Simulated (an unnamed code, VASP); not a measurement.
# ZnS in two plane-wave programs

One calculation is typed for both programs; each brings its own data sets. How far apart do they land? The cell is taken from a series of runs on this material, whose earlier steps may have relaxed, scaled, displaced or heated it; both programs get it as it stands.

Calculated with the unnamed code; plane waves, with VASP 6.6.1 beside it; PBE.

**1. The starting structure**

The structure is tetragonal, space group I-4m2 (No. 119). The conventional cell has a = 3.808 Å, b = 3.808 Å, c = 5.607 Å, α = 90.00°, β = 90.00°, γ = 90.00°. Nearest to S lie 4 Zn at 2.36 Å. Nearest to Zn lie 4 S at 2.36 Å. Farther neighbours and most contacts between anions are not listed.

**2. The unnamed code: zone-centre phonons, PBE**

The unnamed code runs on its PAW soft_1 files.

Second derivatives magnify differences that forces hide, and they need a tight electronic threshold.

Input file input.yaml:

```yaml
crystal:
  lattice:
    - [0.0, 2.6928724809, 2.8034857811]
    - [2.6928724809, 0.0, 2.8034857811]
    - [2.6928724809, 2.6928724809, 0.0]
  atoms:
    - { symbol: S, position: [0.0, 0.0, 0.0] }
    - { symbol: Zn, position: [0.75, 0.75, 0.75] }
kpoints:
  mp_grid: { grid: [12, 12, 12] }
hamiltonian:
  xc: pbe
  pseudopotentials: { kind: paw, paw: { folder: soft_1 } }
scf:
  occupations: { method: fixed }
output:
  eigenvalues: true
phonons:
  method: dfpt
  dielectric: true
  rigid_motions: translations
```

Run with:

```
> dft run input.yaml --threads 4 --pin off --max-ram 10240MiB --backend cpu --events-out ev --progress --plain --runs-dir out
```

Numbers of over 12 decimals in the logs are rounded to 6 here.

What it wrote:

```text
Engine: dft, x86_64-unknown-linux-gnu
Pseudopotentials: kind: paw
Pseudopotential: S, paw, valence charge 6, recommended cutoff 420 eV (normal), soft_1/S.paw
Pseudopotential: Zn, paw, valence charge 12, recommended cutoff 420 eV (normal), soft_1/Zn.paw
Functional definition: PBE
  parameter kappa = 0.804
  parameter beta = 0.066725
  exchange = pbe_x(kappa = kappa, mu = beta*pi^2/3)
  correlation = pbe_c(beta = beta)
Crystal: 2 atoms, lattice volume = 40.659 Å³
Basis set: ecut = 420 eV, 789 PW (Γ), exchange–correlation on 54×54×54 points (8 copies of the dense FFT grid, shifted against one another)
Bands: 13, of which v1, the nominal top of the filled ones, is band 9 counted from 1 (8 counted from 0)
Symmetry: 8 space group operations
k-points: 868 of 1728 (irreducible under 1 space group operation, time reversal used)
Non-local potential: S, projectors of the file, l = 0: 2, l = 1: 2, l = 2: 1
Non-local potential: Zn, projectors of the file, l = 0: 2, l = 1: 2, l = 2: 3, l = 3: 1
PAW form: soft (Blöchl's): semilocal exchange-correlation on the pseudo side does not see the compensation charge
PAW one-centre angular grid: S, 110 points (default); XC on 64 Gauss nodes
PAW one-centre angular grid: Zn, 590 points (default); XC on 64 Gauss nodes
Initial density: superposition of atomic densities (chi_scale 0.1, normalization cell, long waves kept (reshape's long-wave potential 0.00 eV rms))
Initial wavefunctions: pseudopotential atomic-orbital guess
Functional: x = pbe(κ = 0.804, μ = 0.219515), c = pbe(β = 0.066725)
SCF iter   1: F=—  HF=-4222.823229 eV  |F-HF|=—  |Δ(HF+E_count)|=         —  Δρ=4.12e-2  dr2=4.14e-1  ethr=3.10e-3  ⟨swp⟩=5.1  Hψ=67293  notcnv=0  defer=1688
preconditioner: auto → none  [insulator: Δε(μ)=2.120 eV  Ē_g=12.416 eV  n_scr=14 (ndim 8)  ℏωp=24.7 eV  f_vac=0.000  ε∞_Penn≈5.0]
SCF iter   2: F=—  HF=-4222.741324 eV  |F-HF|=—  |Δ(HF+E_count)|=   8.19e-2  Δρ=1.42e-2  dr2=4.59e-2  ethr=2.30e-3  ⟨swp⟩=2.0  Hψ=26954  notcnv=0  defer=1690
SCF iter   3: F=—  HF=-4222.732895 eV  |F-HF|=—  |Δ(HF+E_count)|=   8.43e-3  Δρ=1.03e-2  dr2=2.11e-2  ethr=2.55e-4  ⟨swp⟩=2.0  Hψ=19998  notcnv=0  defer=1734
SCF iter   4: F=—  HF=-4222.729672 eV  |F-HF|=—  |Δ(HF+E_count)|=   3.22e-3  Δρ=2.37e-3  dr2=1.72e-3  ethr=1.17e-4  ⟨swp⟩=2.0  Hψ=26878  notcnv=0  defer=1734
SCF iter   5: F=—  HF=-4222.729594 eV  |F-HF|=—  |Δ(HF+E_count)|=   7.74e-5  Δρ=6.19e-4  dr2=8.80e-5  ethr=9.56e-6  ⟨swp⟩=2.2  Hψ=18895  notcnv=0  defer=1734
SCF iter   6: F=—  HF=-4222.729633 eV  |F-HF|=—  |Δ(HF+E_count)|=   3.88e-5  Δρ=9.01e-5  dr2=1.54e-6  ethr=4.89e-7  ⟨swp⟩=2.7  Hψ=19575  notcnv=0  defer=1012
SCF iter   7: F=—  HF=-4222.729633 eV  |F-HF|=—  |Δ(HF+E_count)|=   5.76e-7  Δρ=1.10e-5  dr2=3.49e-8  ethr=8.58e-9  ⟨swp⟩=2.0  Hψ=17740  notcnv=0
SCF iter   8: F=—  HF=-4222.729633 eV  |F-HF|=—  |Δ(HF+E_count)|=   8.91e-9  Δρ=9.30e-7  dr2=3.10e-10  ethr=1.94e-10  ⟨swp⟩=2.0  Hψ=18372  notcnv=0
SCF iter   9: F=-4222.729633 eV  HF=-4222.729633 eV  |F-HF|=4.27e-11  |Δ(HF+E_count)|=  1.21e-10  Δρ=3.10e-7  dr2=1.67e-11  ethr=1.00e-12  ⟨swp⟩=9.1  Hψ=85009  notcnv=0
SCF 1 converged in 9 iterations: F = -4222.729633 eV  dr2 = 1.67e-11
  greatest PAW one-centre occupation: 0.984 electrons in one spin orbital (limit 2), on the Zn atom at site 1 (counted from 0), in its partial waves of l = 2
NSCF: frozen V_eff on 3 k-points
DFPT response loops at Γ: preconditioner auto → none (the input reference at scf.mixing.eps_inf says where Resta's filter doesn't serve); β = 0.50; Broyden in place of MSR1
── the response to a field inside a basis, on 12×12×12 k-points: an SCF that follows is theirs, and a resumed run solves both again ──
Bands: 10, of which v1, the nominal top of the filled ones, is band 9 counted from 1 (8 counted from 0)
k-points: 468 of 1728 (irreducible under 2 space group operations, time reversal used)
Initial density: handed on by an earlier stage of this run
Initial wavefunctions: pseudopotential atomic-orbital guess (no wavefunctions were taken with the density)
Eigensolver: Dense (468 Hₖ)
SCF iter   1: F=—  HF=-4222.730070 eV  |F-HF|=—  |Δ(HF+E_count)|=         —  Δρ=3.50e-4  dr2=1.82e-5  ethr=1.00e-1
preconditioner: auto → none  [insulator: Δε(μ)=2.081 eV  Ē_g=9.718 eV  n_scr=14 (ndim 8)  ℏωp=24.7 eV  f_vac=0.028  ε∞_Penn≈7.5]
SCF iter   2: F=—  HF=-4222.730066 eV  |F-HF|=—  |Δ(HF+E_count)|=   4.33e-6  Δρ=3.93e-4  dr2=2.70e-5  ethr=1.01e-7
SCF iter   3: F=—  HF=-4222.730080 eV  |F-HF|=—  |Δ(HF+E_count)|=   1.45e-5  Δρ=3.62e-4  dr2=3.13e-5  ethr=1.01e-7
SCF iter   4: F=-4222.730065 eV  HF=-4222.730065 eV  |F-HF|=1.81e-8  |Δ(HF+E_count)|=   1.55e-5  Δρ=1.66e-5  dr2=5.74e-8  ethr=1.01e-7
SCF 1 converged in 4 iterations: F = -4222.730065 eV  dr2 = 5.74e-8
  greatest PAW one-centre occupation: 0.983 electrons in one spin orbital (limit 2), on the Zn atom at site 1 (counted from 0), in its partial waves of l = 2
DFPT response loops at Γ: mixed as the last ones told, above
SCF converged after 9 iterations
Free energy (F): -4222.729633 eV
Harris-Foulkes:  -4222.729633 eV  (|F-HF|=4.27e-11)
Internal energy: -4222.729633 eV  (E = F + TS)
E sigma→0 (E₀):  -4222.729633 eV
Fermi energy:    5.434597 eV
--- Per-component energies (eV) ---
  E_band       = -0.346455
  E_kinetic    = 252.321810
  E_local      = -2286.405127  (includes V_loc(G=0)·N_el)
  E_nonlocal   = 854.934594
  E_hartree    = 871.081047
  E_xc         = -166.977151
  E_vxc        = -133.223287  (∫ρ·V_xc dr)
  E_paw        = -2506.573406  (= ΣΔE_a)
  E_vpaw       = -430.136059  (= ΣTr[D̂ρ^β])
  E_aug_tail   = -0.000263  (compensation charges beyond the density's cutoff)
  E_ewald      = -1241.111137
  E_smearing   = -0.000000  (= −TS)
  E_closure    = 0.000000  (closes the sum)
  Σ components = -4222.729633   (vs F -4222.729633, Δ=0.00e0)
--- Band table (eV; the first three rows and the last of 868) ---
  k-point 0: bands = [... 5 lower, -0.3698, 5.2844, 5.4346, 5.4346, 7.3551, 11.7861, 11.7861, 11.7862]
  k-point 1: bands = [... 5 lower, -0.3712, 4.7949, 5.2729, 5.3745, 7.8260, 11.6876, 11.9067, 11.9098]
  k-point 2: bands = [... 5 lower, -0.3737, 3.7342, 5.0871, 5.2190, 8.4774, 11.6899, 12.1716, 12.1968]
  k-point 867: bands = [... 5 lower, -0.1827, 0.2964, 4.4536, 4.6725, 8.6055, 12.1657, 12.4739, 14.1401]
--- Phonons (Γ-DFPT): 4 representative perturbations + reference, on 868 of 1728 k-points (Σ response iterations 13) ---
  k mesh reduced under 1 symmetry operation, with k and −k counted as one. Each operation leaves every solved perturbation unchanged. A smaller set is not considered because the run solves the response to a homogeneous field
  ASR residual: 2.557e-4 → 0.000e0 eV/Å²; symmetrization residual: 8.085e-6 eV/Å²
  ASR residual per site (eV/Å²): 5.49e-5 2.56e-4
  Γ frequencies (cm⁻¹): 0.00 0.00 0.00 254.44 254.44 258.30
  ε∞ (high-frequency dielectric tensor):
        5.902930    -0.000000    -0.000000
       -0.000000     5.902930    -0.000000
       -0.000000    -0.000000     6.062501
  ε⁰ (static dielectric tensor: ions relaxed, cell fixed):
        9.364950    -0.000000    -0.000000
       -0.000000     9.364950    -0.000000
       -0.000000    -0.000000     9.793649
  ε⁰ − ε∞ (ionic part):
        3.462020    -0.000000    -0.000000
       -0.000000     3.462020    -0.000000
       -0.000000    -0.000000     3.731148
  softest optical mode at Γ: 254.44 cm⁻¹; the repairs (sum rule, projections) moved no ω² at Γ by more than (1.21 cm⁻¹)²
  Born effective charges Z* (e; rows j = field, columns β = displacement):
    site 0:
        -1.99594    0.00000    0.00000
         0.00000   -1.99594    0.00000
         0.00000    0.00000   -2.10351
    site 1:
         1.99594   -0.00000   -0.00000
        -0.00000    1.99594   -0.00000
        -0.00000   -0.00000    2.10351
  Z* charge neutrality: 9.465e-4 e pre-enforcement
  solved inside a basis spanned on kpoints, on 12×12×12 k-points, its susceptibility summed on 16×16×16: ε∞ is read to err by 1.5e-2, Z* by 1.3e-2 e (field_mesh: kpoints solves on kpoints); Z* is corrected for what the basis lacks
  optical modes at Γ without the LO–TO term, one row a degenerate level:
      ω (cm⁻¹)  modes    IR ((D/Å)²/amu)
        254.44      2             8.5451
        258.30      1             4.7455
  optical modes at Γ + LO–TO along q̂ = [1.0000, 0.0000, 0.0000]:
      ω (cm⁻¹)  modes    IR ((D/Å)²/amu)
        254.44      1             4.2726
        258.30      1             4.7455
        320.48      1             4.2726
  optical modes at Γ + LO–TO along q̂ = [0.0000, 1.0000, 0.0000]:
      ω (cm⁻¹)  modes    IR ((D/Å)²/amu)
        254.44      1             4.2726
        258.30      1             4.7455
        320.48      1             4.2726
  optical modes at Γ + LO–TO along q̂ = [0.0000, 0.0000, 1.0000]:
      ω (cm⁻¹)  modes    IR ((D/Å)²/amu)
        254.44      2             8.5451
        328.30      1             4.7455
```

It took 2.2 min on 4 threads of Intel Xeon Platinum 8259CL at 2.50GHz (Skylake/Cascade Lake), shared host; peak memory 1.9 GiB.

[end of part 1 of 2]

[Lines on the potential files, build, host, timing and source positions are cut from VASP's logs without a mark.]

[Logs are printed without paths, hosts, clocks, repeated set-up lines and the standing remarks that a program may print on its own settings, such as how far it seeks lower states.]

[Hosts, paths, dates, database ids (printed as entryN), source tags and the programs' standing remarks are cut or masked in the printed files.]

[VASP runs that did not converge can be left out without a line of their own.]
